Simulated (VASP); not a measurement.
# PtPb (P6_3/mmc) in VASP: electric field gradients with r2SCAN

Aim: the electric field gradients of PtPb with r2SCAN.

Everything below comes from runs of VASP 6.6.1. Logs are shortened: lines on timing, memory, paths and dates and some standing lists are left out, and cuts for length are marked.

## 1. The cell of the first run

It takes space group P6_3/mmc (No. 194, hexagonal). Conventional cell: a = 4.327 Å, b = 4.327 Å, c = 5.525 Å, α = 90.00°, β = 90.00°, γ = 120.00°. Within 3.6 Å of Pt (site symmetry -3m) lie 2 Pt at 2.76 Å and 6 Pb at 2.85 Å. Within 3.8 Å of Pb (site symmetry -6m2) lie 6 Pt at 2.85 Å and 6 Pb at 3.72 Å.

## 2. Electric field gradients, r2SCAN

Contents of POSCAR:

```
PtPb
1.0
    4.3270824660      0.0000000000      0.0000000000
   -2.1635412330      3.7473633398      0.0000000000
    0.0000000000      0.0000000000      5.5247876500
Pt Pb
2 2
Direct
    0.0000000000      0.0000000000      0.5000000000
    0.0000000000      0.0000000000      0.0000000000
    0.3333333333      0.6666666667      0.2500000000
    0.6666666667      0.3333333333      0.7500000000
```

Contents of INCAR.step1:

```
SYSTEM = PtPb
PREC = Accurate ; ENCUT = 520
ISMEAR = -1 ; SIGMA = 0.05
LREAL = .False. ; LASPH = .True.
NELM = 100 ; NBANDS = 32
GGA = PE ; ALGO = Normal
EDIFF = 1E-4 ; LWAVE = .True.
LCHARG = .False.
```

Contents of INCAR.step2:

```
SYSTEM = PtPb
PREC = Accurate ; ENCUT = 520
EDIFF = 1E-8 ; ISMEAR = -1
SIGMA = 0.05 ; LREAL = .False.
LASPH = .True. ; NELM = 100
ALGO = Normal ; ISIF = 2
LWAVE = .False. ; LCHARG = .False.
METAGGA = R2SCAN ; LMIXTAU = .True.
LEFG = .True. ; NBANDS = 32
ISTART = 1
```

Contents of KPOINTS:

```
regular mesh
0
Gamma
  9 9 6
  0 0 0
```

Potentials or basis: VASP PAW PBE potentials, release 64 (Pt, Pb_d).

Run with:

```sh
$ cat potpaw_PBE.64/Pt/POTCAR potpaw_PBE.64/Pb_d/POTCAR > POTCAR
$ cp INCAR.step1 INCAR
$ mpirun -np 1 vasp_std > vasp.out
$ cp INCAR.step2 INCAR
$ mpirun -np 1 vasp_std > vasp.out
```

OUTCAR:

```text
SYSTEM = PtPb
   PREC = Accurate
   ENCUT = 520
   EDIFF = 1E-8
   ISMEAR = -1
   LREAL = .False.
   LASPH = .True.
   NELM = 100
   ISIF = 2
   METAGGA = R2SCAN
   ISTART = 1

 ion  position               nearest neighbor table
   1  0.000  0.000  0.500-   2 2.76   2 2.76   4 2.85   3 2.85   3 2.85   4 2.85   4 2.85   3 2.85

   2  0.000  0.000  0.000-   1 2.76   1 2.76   4 2.85   3 2.85   3 2.85   4 2.85   4 2.85   3 2.85

   3  0.333  0.667  0.250-   1 2.85   2 2.85   1 2.85   2 2.85   1 2.85   2 2.85   4 3.72   4 3.72
                             4 3.72   4 3.72   4 3.72   4 3.72
   4  0.667  0.333  0.750-   1 2.85   2 2.85   1 2.85   2 2.85   1 2.85   2 2.85   3 3.72   3 3.72
                             3 3.72   3 3.72   3 3.72   3 3.72

  LATTYP: Found a hexagonal cell.
 ALAT       =     4.3270824660
 C/A-ratio  =     1.2767927798

  Lattice vectors:

 A1 = (   4.3270824660,   0.0000000000,   0.0000000000)
 A2 = (  -2.1635412330,   3.7473633398,   0.0000000000)
 A3 = (   0.0000000000,   0.0000000000,   5.5247876500)

Analysis of symmetry for initial positions (statically):
=====================================================================
 Subroutine PRICEL returns:
 Original cell was already a primitive cell.

 Routine SETGRP: Setting up the symmetry group for a
 hexagonal supercell.

 Subroutine GETGRP returns: Found 24 space group operations
 (whereof 12 operations were pure point group operations)
 out of a pool of 24 trial point group operations.

The static configuration has the point symmetry D_3d.
 The point group associated with its full space group is D_6h.

Analysis of symmetry for dynamics (positions and initial velocities):
=====================================================================
 Subroutine PRICEL returns:
 Original cell was already a primitive cell.

 Routine SETGRP: Setting up the symmetry group for a
 hexagonal supercell.

 Subroutine GETGRP returns: Found 24 space group operations
 (whereof 12 operations were pure point group operations)
 out of a pool of 24 trial point group operations.

The dynamic configuration has the point symmetry D_3d.
 The point group associated with its full space group is D_6h.

 Subroutine INISYM returns: Found 24 space group operations
 (whereof 12 operations are pure point group operations),
 and found     1 'primitive' translations

----------------------------------------------------------------------------------------

                                     Primitive cell

  volume of cell :      89.5853

  direct lattice vectors                    reciprocal lattice vectors
     4.327082466  0.000000000  0.000000000     0.231102598  0.133427147  0.000000000
    -2.163541233  3.747363340  0.000000000     0.000000000  0.266854294  0.000000000
     0.000000000  0.000000000  5.524787650     0.000000000  0.000000000  0.181002432

  length of vectors
     4.327082466  4.327082466  5.524787650     0.266854294  0.266854294  0.181002432

  position of ions in fractional coordinates (direct lattice)
     0.000000000  0.000000000  0.500000000
     0.000000000  0.000000000  0.000000000
     0.333333333  0.666666667  0.250000000
     0.666666667  0.333333333  0.750000000

  ion indices of the primitive-cell ions
   primitive index   ion index
                 1           1
                 2           2
                 3           3
                 4           4

----------------------------------------------------------------------------------------

 KPOINTS: regular mesh

Automatic generation of k-mesh.
 Grid dimensions read from file:
 generate k-points for:    9    9    6

 Generating k-lattice:

  Cartesian coordinates                     Fractional coordinates (reciprocal lattice)
[... 22 lines left out ...]
  0.111111  0.111111  0.000000      6.000000
[... 16 lines left out ...]
  0.333333  0.222222  0.166667     24.000000
  0.333333  0.333333  0.166667      4.000000
 [... further k-points ...]
   k-points           NKPTS =     48   k-points in BZ     NKDIM =     48   number of bands    NBANDS=     32
   number of dos      NEDOS =    301   number of ions     NIONS =      4
   total plane-waves  NPLWV =  43008
   dimension x,y,z NGX =    32 NGY =   32 NGZ =   42
   dimension x,y,z NGXF=    64 NGYF=   64 NGZF=   84
   ions per type =               2   2
   NGX,Y,Z   is equivalent  to a cutoff of  12.29, 12.29, 12.64 a.u.
   NGXF,Y,Z  is equivalent  to a cutoff of  24.59, 24.59, 25.28 a.u.
 SYSTEM =  PtPb
   PREC   = accura    normal or accurate (medium, high low for compatibility)
   ISTART =      1    job   : 0-new  1-cont  2-samecut
   ICHARG =      0    charge: 1-file 2-atom 10-const
   ISPIN  =      1    spin polarized calculation?
   LNONCOLLINEAR =      F non collinear calculations
   LSORBIT =      F    spin-orbit coupling
   LASPH  =      T    aspherical Exc in radial PAW
   ENCUT  =  520.0 eV  38.22 Ry    6.18 a.u.   8.05  8.05 10.27*2*pi/ulx,y,z
   NELM   =    100;   NELMIN=  2; NELMDL=  0     # of ELM steps
   EDIFF  = 0.1E-07   stopping-criterion for ELM
   LREAL  =      F    real-space projection
   EDIFFG = 0.1E-06   stopping-criterion for IOM
   NSW    =      0    number of steps for IOM
   IBRION =     -1    ionic relax: 0-MD 1-quasi-New 2-CG
   NFREE  =      0    steps in history (QN), initial steepest desc. (CG)
   ISIF   =      2    stress and relaxation
   ISYM   =      2    0-nonsym 1-usesym 2-fastsym
   POTIM  = 0.5000    time-step for ionic-motion
   TEBEG  =    0.0;   TEEND  =   0.0 temperature during run
   PSTRESS=    0.0 pullay stress
   NELECT =      48.0000    total number of electrons
   NUPDOWN=      -1.0000    fix difference up-down
   EMIN   =  10.00;   EMAX   =-10.00  energy-range for DOS
   EFERMI =   0.00;   METHOD = LEGACY
   ISMEAR =    -1;   SIGMA  =   0.05  broadening in eV -4-tet -1-fermi 0-gaus
   EFERMI_NEDOS =   21; number of points for ismear=-14 and -15
   IALGO  =     38    algorithm
   IMIX   =      4    mixing-type and parameters
     AMIX     =   0.40;   BMIX     =  1.00
     AMIX_MAG =   1.60;   BMIX_MAG =  1.00
  volume/ion in A,a.u.               =      22.40       151.14
  Fermi-wavevector in a.u.,A,eV,Ry     =   1.329668  2.512707 24.055314  1.768016
  Thomas-Fermi vector in A             =   2.458813
   LORBIT       =      0    0 simple, 1 ext, 2 COOP (PROOUT), +10 PAW based schemes
   METAGGA = R2SCAN    functional components
   LHFCALC =     F    Hartree Fock is set to
   AEXX    =    0.0000 exact exchange contribution
   IVDW    =     0    specifies the selected vdW correction
   LEPSILON=     F    determine dielectric tensor
   LRPA    =     F    only Hartree local field effects (RPA)
 non-spin polarized calculation
  energy-cutoff  :      520.00
  volume of cell :       89.59
 maximum number of plane-waves:      2430
   NGX = 17   NGY = 17   NGZ = 21

 number of electron      48.0000002 magnetization

 Free energy of the ion-electron system (eV)
  ---------------------------------------------------
  ext. energy  EPLUGINS =         0.00000000
  ---------------------------------------------------
  free energy    TOTEN  =      -216.77422875 eV

  energy without entropy =     -216.75701205  energy(sigma->0) =     -216.76562040

 E-fermi :   8.2995     XC(G=0): -12.1509

 val. band max:        8.2733216413   @ k =   0.0000   0.0000   0.3333
 cond. band min:       8.3061259197   @ k =   0.2222   0.0000   0.5000
 fundamental gap:      0.0328042784
 Fermi energy:         8.2994993024

 k-point     1 :       0.0000    0.0000    0.0000
  band No.  band energies     occupation
      1      -9.2467      2.00000
      2      -9.2467      2.00000
      3      -9.1609      2.00000
      4      -9.1345      2.00000
      5      -9.1345      2.00000
      6      -9.1073      2.00000
[... 829 lines left out ...]
     31      17.9795      0.00000
     32      17.9795      0.00000

 [... further k-points ...]
[... 5 lines left out ...]
  --------------------------------------------------------------------------------------
  -------------------------------------------------------------------------------------
  Total       -0.0779957     -0.0779957     -0.0599823      0.0000000      0.0000000      0.0000000
  in kB       -1.3949058     -1.3949058     -1.0727459      0.0000000      0.0000000      0.0000000
  external PRESSURE =      -1.2875192 kB  Pullay stress =       0.0000000 kB

 VOLUME and BASIS-vectors are now :
 -----------------------------------------------------------------------------
  energy-cutoff  :      520.00
  volume of cell :       89.59
      direct lattice vectors                 reciprocal lattice vectors
     4.327082466  0.000000000  0.000000000     0.231102598  0.133427147  0.000000000
    -2.163541233  3.747363340  0.000000000     0.000000000  0.266854294  0.000000000
     0.000000000  0.000000000  5.524787650     0.000000000  0.000000000  0.181002432

 POSITION                                       TOTAL-FORCE (eV/Angst)
 -----------------------------------------------------------------------------------
      0.00000      0.00000      2.76239         0.000000      0.000000      0.000000
      0.00000      0.00000      0.00000         0.000000      0.000000      0.000000
     -0.00000      2.49824      1.38120         0.000000     -0.000000     -0.000000
      2.16354      1.24912      4.14359        -0.000000      0.000000      0.000000
 -----------------------------------------------------------------------------------
    total drift:                                0.000000     -0.000000      0.000000

  FREE ENERGIE OF THE ION-ELECTRON SYSTEM (eV)
  ---------------------------------------------------
  free  energy   TOTEN  =      -216.7742287531 eV

  energy  without entropy=     -216.7570120500  energy(sigma->0) =     -216.76562040

 Electric field gradients (V/A^2)
---------------------------------------------------------------------
 ion       V_xx      V_yy      V_zz      V_xy      V_xz      V_yz
---------------------------------------------------------------------
   1     119.911   119.911  -239.821     0.000    -0.000     0.000
   2     119.911   119.911  -239.821     0.000     0.000    -0.000
   3     -93.551   -93.552   187.103    -0.001     0.000     0.000
   4     -93.551   -93.552   187.103    -0.001     0.000     0.000
---------------------------------------------------------------------

 Electric field gradients after diagonalization (V/A^2)
 (convention: |V_zz| > |V_xx| > |V_yy|)
----------------------------------------------------------------------
 ion       V_xx      V_yy      V_zz     asymmetry (V_yy - V_xx)/ V_zz
----------------------------------------------------------------------
   1     119.911   119.910  -239.821       0.000
   2     119.911   119.910  -239.821       0.000
   3     -93.553   -93.550   187.103       0.000
   4     -93.553   -93.550   187.103       0.000
----------------------------------------------------------------------

           NMR quadrupolar parameters

 Cq : quadrupolar parameter    Cq=e*Q*V_zz/h
 eta: asymmetry parameters     (V_yy - V_xx)/ V_zz
 Q  : nuclear electric quadrupole moment in mb (millibarn)
----------------------------------------------------------------------
 ion       Cq(MHz)       eta       Q (mb)
----------------------------------------------------------------------
   1      -0.580       0.000       1.000
   2      -0.580       0.000       1.000
   3       0.452       0.000       1.000
   4       0.452       0.000       1.000
----------------------------------------------------------------------
```

Run time: 5 min. Hardware: 1 thread of AMD EPYC 9R45 (Zen 5), shared host; peak memory 0.26 GiB.

What came out:

```yaml
Free_energy: -216.7742 eV
Pressure: -0.1 GPa
Band_gap_on_the_k_mesh: zero (band 24 reaches 10.69 eV, above the bottom of band 25 at 7.38 eV)
```

Levels at points of the mesh, in eV from the Fermi level:
```tsv
k point	band 22	band 23	band 24	band 25	band 26	band 27
(0.00, 0.00, 0.00)	-1.58	1.54	2.01	2.01	3.80	3.83
(0.00, 0.00, 0.50)	-2.96	0.29	0.29	4.08	4.08	4.08
```

Electric field gradients, principal values (V/Å²):
| atom | least | middle | greatest (by size) |
| --- | --- | --- | --- |
| 1 Pt | 119.910 | 119.911 | -239.821 |
| 2 Pt | 119.910 | 119.911 | -239.821 |
| 3 Pb | -93.550 | -93.553 | 187.103 |
| 4 Pb | -93.550 | -93.553 | 187.103 |

Caveat: without QUAD_EFG the Cq values of the log hold for a quadrupole moment of 1 mb, not for the nuclei; the PAW data sets were made with another functional, which shifts forces and pressure a little; spin-orbit coupling is left out, which moves the levels of the heavy elements.
